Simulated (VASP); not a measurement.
# Gap, carriers and strain in GeI2, part 11 of 11

Aim: the gap of GeI2, the masses at its band edges and their response to strain. The start is a cell from a database of measured crystal structures.

VASP 6.6.1, plane waves and PAW; the level of theory is named at each step.

So far, least gap on mesh and path (eV): step 3 (bands on a dense mesh) 1.80; step 18 (k-mesh 8×8×4, points per path segment 16, strain along y -0.5 %) 1.79; step 20 (k-mesh 8×8×4, points per path segment 16, strain along y 0.5 %) 1.80; step 22 (k-mesh 8×8×4, points per path segment 16, strain along z -0.5 %) 1.78; step 24 (k-mesh 8×8×4, points per path segment 16, strain along z 0.5 %) 1.81.

The database entry behind the starting cell has ideal inner coordinates that were not refined, so it need not match the best structure at ambient conditions.

## 27. Bands with HSE06

This step: HSE06; plane waves and PAW (Ge_d, I) (VASP 6.6.1).

A quarter of screened exact exchange corrects much of the semilocal gap error; its cost forces a coarser mesh.

Input file INCAR:

```
SYSTEM = GeI2
PREC = Accurate
ENCUT = 410
EDIFF = 1E-06
NELM = 100
ISMEAR = 0
SIGMA = 0.02
LREAL = .FALSE.
ALGO = Normal
LHFCALC = .TRUE.
AEXX = 0.25
GGA = PE
HFSCREEN = 0.2
LASPH = .TRUE.
NBANDS = 20
PRECFOCK = Fast
LORBIT = 11
LWAVE = .FALSE.
LCHARG = .FALSE.
KPAR = 4
ISIF = 2
```

Input file POSCAR:

```
GeI2
1.0
    4.1300000360      0.0000000000      0.0000000000
   -2.0650000180      3.5766849490      0.0000000000
    0.0000000000      0.0000000000      6.7900000000
Ge I
1 2
Direct
    0.0000000000      0.0000000000      0.0000000000
    0.3333333330      0.6666666670      0.2583347488
    0.6666666670      0.3333333330      0.7416652512
```

Input file KPOINTS:

```
Automatic mesh
0
Gamma
4 4 2
0 0 0
```

Input file KPOINTS_OPT:

```
Line mode
8
Line-mode
Reciprocal
  0.00000000   0.00000000   0.00000000 GAMMA
  0.50000000   0.00000000   0.00000000 M

  0.50000000   0.00000000   0.00000000 M
  0.33333333   0.33333333   0.00000000 K

  0.33333333   0.33333333   0.00000000 K
  0.00000000   0.00000000   0.00000000 GAMMA

  0.00000000   0.00000000   0.00000000 GAMMA
  0.00000000   0.00000000   0.50000000 A

  0.00000000   0.00000000   0.50000000 A
  0.50000000   0.00000000   0.50000000 L

  0.50000000   0.00000000   0.50000000 L
  0.33333333   0.33333333   0.50000000 H

  0.33333333   0.33333333   0.50000000 H
  0.00000000   0.00000000   0.50000000 A

  0.50000000   0.00000000   0.50000000 L
  0.50000000   0.00000000   0.00000000 M

  0.33333333   0.33333333   0.00000000 K
  0.33333333   0.33333333   0.50000000 H
```

Potentials, in the order of the species: Ge_d and I (PBE family, release 64).

The run starts from files that an earlier step left in the folder.

Started as:

```sh
$ mpirun -np 4 vasp_std
```

Output:

```text
[banner, memory and clock lines left out]
running    4 mpi-ranks, on    1 nodes
 distrk:  each k-point on    1 cores,    4 groups
 distr:  one band on    1 cores,    1 groups

 POSCAR found type information on POSCAR GeI
 POSCAR found :  2 types and       3 ions
 LDA part: xc-table for (Slater+PW92), standard interpolation
 found WAVECAR, reading the header
 POSCAR, INCAR and KPOINTS ok, starting setup
 FFT: planning ... GRIDC
 FFT: planning ... GRID_SOFT
 FFT: planning ... GRID
 reading WAVECAR
 the WAVECAR file was read successfully
 initial charge from wavefunction
 entering main loop
       N       E                     dE             d eps       ncg     rms          rms(c)
DAV:   1    -0.103575718988E+02   -0.10358E+02   -0.11614E+00   416   0.120E+01    0.497E+00
DAV:   2    -0.103564283387E+02    0.11436E-02   -0.43832E-02   340   0.181E+00    0.302E+00
DAV:   3    -0.103515449264E+02    0.48834E-02   -0.85019E-03   372   0.845E-01    0.180E+00
DAV:   4    -0.103507900037E+02    0.75492E-03   -0.25737E-03   348   0.401E-01    0.105E+00
DAV:   5    -0.103505540401E+02    0.23596E-03   -0.33575E-04   380   0.181E-01    0.625E-01
DAV:   6    -0.103504632632E+02    0.90777E-04   -0.90013E-05   372   0.863E-02    0.359E-01
DAV:   7    -0.103504393295E+02    0.23934E-04   -0.33068E-05   416   0.399E-02    0.198E-01
DAV:   8    -0.103504329832E+02    0.63464E-05   -0.62798E-06   372   0.175E-02    0.111E-01
DAV:   9    -0.103504312381E+02    0.17450E-05   -0.16852E-06   312   0.910E-03    0.629E-02
DAV:  10    -0.103504309194E+02    0.31874E-06   -0.59584E-07   204   0.560E-03
   1 F= -.10350431E+02 E0= -.10350431E+02  d E =-.476929E-37
 Start KPOINTS_OPT (optional k-point list driver)
k-point batch [1-8\72]
       N       E                     dE             ncg
DAV:   1    -0.285309096113E+03   -0.31281E+04      364
DAV:   2    -0.194592381513E+04   -0.16606E+04      360
DAV:   3    -0.219701577756E+04   -0.25109E+03      380
DAV:   4    -0.221098783616E+04   -0.13972E+02      372
DAV:   5    -0.221141562006E+04   -0.42778E+00      460
DAV:   6    -0.221142261416E+04   -0.69941E-02      428
DAV:   7    -0.221142277125E+04   -0.15709E-03      452
DAV:   8    -0.221142277538E+04   -0.41241E-05      368
DAV:   9    -0.221142277556E+04   -0.18023E-06      248
[...]
k-point batch [65-72\72]
       N       E                     dE             ncg
DAV:   1    -0.461033773555E+03   -0.71004E+04      376
DAV:   2    -0.205106034935E+04   -0.15900E+04      348
DAV:   3    -0.227372051082E+04   -0.22266E+03      396
DAV:   4    -0.228421177392E+04   -0.10491E+02      396
DAV:   5    -0.228456029647E+04   -0.34852E+00      464
DAV:   6    -0.228456740267E+04   -0.71062E-02      416
DAV:   7    -0.228456752865E+04   -0.12598E-03      460
DAV:   8    -0.228456753043E+04   -0.17723E-05      364
DAV:   9    -0.228456753051E+04   -0.87855E-07      224
```

Run time: 4.2 min. Hardware: 4 MPI ranks of Intel Xeon 6975P-C (Granite Rapids), shared host; peak memory 1.2 GiB.

From OUTCAR (step 27):

```text
   k-points           NKPTS =      8   k-points in BZ     NKDIM =     32   number of bands    NBANDS=     20

   NELECT =      28.0000    total number of electrons

  exchange ACFDT corr.  =         0.00000000  see jH, gK, PRB 81, 115126

 E-fermi :   3.7262

 k-point     1 :       0.0000    0.0000    0.0000
  band No.  band energies     occupation
    ...
     10       1.9554      2.00000
     11       2.0045      2.00000
     12       2.0451      2.00000
     13       2.0451      2.00000
     14       2.1783      2.00000
     15       6.3482      0.00000
     16       6.7679      0.00000
     17       6.7679      0.00000
     18      10.7253      0.00000
     19      11.3713      0.00000
    ...

  Total        1.5063190      1.5063190      1.1210089     -0.0000000     -0.0000000     -0.0000000
  in kB       24.0617387     24.0617387     17.9068468     -0.0000000     -0.0000000     -0.0000000
  external PRESSURE =      22.0101080 kB  Pullay stress =       0.0000000 kB

 POSITION                                       TOTAL-FORCE (eV/Angst)
 -----------------------------------------------------------------------------------
      0.00000      0.00000      0.00000        -0.000000      0.000000      0.000000
     -0.00000      2.38446      1.75409        -0.000000      0.000000     -0.003271
      2.06500      1.19223      5.03591         0.000000     -0.000000      0.003271
 -----------------------------------------------------------------------------------
    total drift:                                0.000000      0.000002      0.000000

  FREE ENERGIE OF THE ION-ELECTRON SYSTEM (eV)
  ---------------------------------------------------
  free  energy   TOTEN  =       -10.3504309194 eV

  energy  without entropy=      -10.3504309194  energy(sigma->0) =      -10.35043092

[... 7 parts as in an earlier step ...]

[... 9 further parts left out ...]
```

The k-mesh is coarse for exact exchange; levels may shift by about 0.1 eV on a finer one.

This step gave:

```
free energy (TOTEN)               : -10.35 eV
Fermi energy                      : 3.726 eV
pressure                          : 2.201 GPa
least gap on mesh and path        : 2.521 eV
least direct gap on mesh and path : 2.521 eV
```

Electronic bands along the path, in eV, zero at the valence-band top; v1 is the highest filled band, c1 the lowest empty one:

| point | v4 | v3 | v2 | v1 | c1 | c2 | c3 | c4 |
| --- | --- | --- | --- | --- | --- | --- | --- | --- |
| Γ | -1.55 | -1.50 | -1.50 | -1.37 | 2.80 | 3.22 | 3.22 | 7.18 |
| 0.43 of the way | -2.50 | -1.50 | -1.29 | -0.32 | 2.95 | 3.55 | 3.90 | 6.25 |
| M | -3.21 | -2.74 | -1.53 | -0.91 | 2.98 | 3.71 | 4.99 | 5.10 |
| 0.57 of the way | -3.73 | -2.62 | -2.52 | -0.96 | 4.08 | 4.26 | 5.03 | 6.03 |
| K | -3.95 | -2.78 | -2.78 | -1.19 | 4.74 | 4.74 | 5.03 | 7.17 |
| 0.57 of the way | -2.16 | -2.02 | -1.39 | -0.32 | 3.43 | 3.49 | 3.92 | 6.65 |
| Γ | -1.55 | -1.50 | -1.50 | -1.37 | 2.80 | 3.22 | 3.22 | 7.18 |
| 0.43 of the way | -1.67 | -1.41 | -1.41 | -0.54 | 2.69 | 3.13 | 3.13 | 7.19 |
| A | -1.73 | -1.32 | -1.32 | 0.00 | 2.52 | 3.01 | 3.01 | 6.81 |
| 0.57 of the way | -2.60 | -2.48 | -1.69 | -0.88 | 3.64 | 3.97 | 4.23 | 5.97 |
| L | -2.99 | -2.22 | -1.93 | -1.55 | 3.32 | 3.73 | 4.30 | 5.50 |
| 0.57 of the way | -3.71 | -1.84 | -1.77 | -0.69 | 3.44 | 3.57 | 4.19 | 6.53 |
| H | -4.32 | -1.71 | -1.71 | -0.38 | 3.38 | 3.38 | 4.14 | 7.95 |
| 0.43 of the way | -3.12 | -2.11 | -2.03 | -0.34 | 3.27 | 4.24 | 4.37 | 6.40 |
| A | -1.73 | -1.32 | -1.32 | 0.00 | 2.52 | 3.01 | 3.01 | 6.81 |
| jump to L | -2.99 | -2.22 | -1.93 | -1.55 | 3.32 | 3.73 | 4.30 | 5.50 |
| 0.43 of the way | -3.09 | -2.14 | -1.76 | -1.47 | 3.41 | 3.95 | 4.06 | 5.38 |
| M | -3.21 | -2.74 | -1.53 | -0.91 | 2.98 | 3.71 | 4.99 | 5.10 |
| jump to K | -3.95 | -2.78 | -2.78 | -1.19 | 4.74 | 4.74 | 5.03 | 7.17 |
| 0.57 of the way | -4.19 | -2.10 | -2.10 | -0.70 | 3.88 | 3.88 | 4.49 | 7.55 |
| H | -4.32 | -1.71 | -1.71 | -0.38 | 3.38 | 3.38 | 4.14 | 7.95 |

Of the projections kept (Ge, I), the largest for each band there; the rest of the weight can lie on other orbitals:

| point | v4 | v3 | v2 | v1 | c1 | c2 | c3 | c4 |
| --- | --- | --- | --- | --- | --- | --- | --- | --- |
| Γ | I 0.88 | I 0.97 | I 0.97 | I 0.62 | Ge 0.57 | Ge 0.70 | Ge 0.70 | I 0.62 |
| M | I 0.80 | I 0.88 | I 0.97 | I 0.77 | Ge 0.62 | Ge 0.62 | I 0.77 | I 0.52 |
| K | I 0.76 | I 0.96 | I 0.96 | I 0.71 | Ge 0.51 | Ge 0.51 | Ge 0.56 | I 0.86 |
| Γ | I 0.88 | I 0.97 | I 0.97 | I 0.62 | Ge 0.57 | Ge 0.70 | Ge 0.70 | I 0.62 |
| A | I 0.86 | I 0.97 | I 0.97 | I 0.69 | Ge 0.67 | Ge 0.72 | Ge 0.72 | I 0.81 |
| L | I 0.78 | I 0.90 | I 0.98 | I 0.75 | Ge 0.61 | I 0.54 | Ge 0.58 | I 0.68 |

At this level the gap is 2.52 eV. At 2.2 GPa the cell is away from the equilibrium volume of this level: left free, it would expand.

## 28. Summary of results

```
gap, PBEsol                                                            : 1.80 eV
gap with spin-orbit coupling                                           : 1.66 eV
gap, HSE06 without spin-orbit coupling                                 : 2.52 eV
electron masses, over edge bands and x, y, z, with spin-orbit coupling : 0.18 to 1.1 electron masses
hole masses, over edge bands and x, y, z, with spin-orbit coupling     : 0.49 to 3.1 electron masses
mean electronic dielectric constant                                    : 8.56
```

In words: In this P-3m1 structure, which need not be the stable phase, the PBEsol gap is 1.80 eV and indirect; the smallest direct gap is 1.81 eV. Spin-orbit coupling changes the gap by -0.14 eV. HSE06, on a coarser mesh, gives 2.52 eV, 0.72 eV more. The two step lengths give masses within 2 % of each other, so the edges are near parabolic along x, y and z; other directions were not tested. An edge lies off the Cartesian axes of reciprocal space, where x, y and z need not be principal axes, so masses along them can mix longitudinal and transverse values. Stretching all axes by 0.5 % moves the gap by +15 meV. Where a small direct gap sets a mass, a semilocal functional that makes the gap too small makes the mass too light; phonons, excitons and temperature are left out.

[Lines on the potential files, build, host, timing and source positions are cut from VASP's logs without a mark.]

[Logs are printed without paths, hosts, clocks, repeated set-up lines and the standing remarks that a program may print on its own settings, such as how far it seeks lower states.]

[Hosts, paths, dates, database ids (printed as entryN), source tags and the programs' standing remarks are cut or masked in the printed files.]

[In band tables of VASP the shares of atoms and orbitals are scaled to a sum of 1 inside the atoms' spheres.]
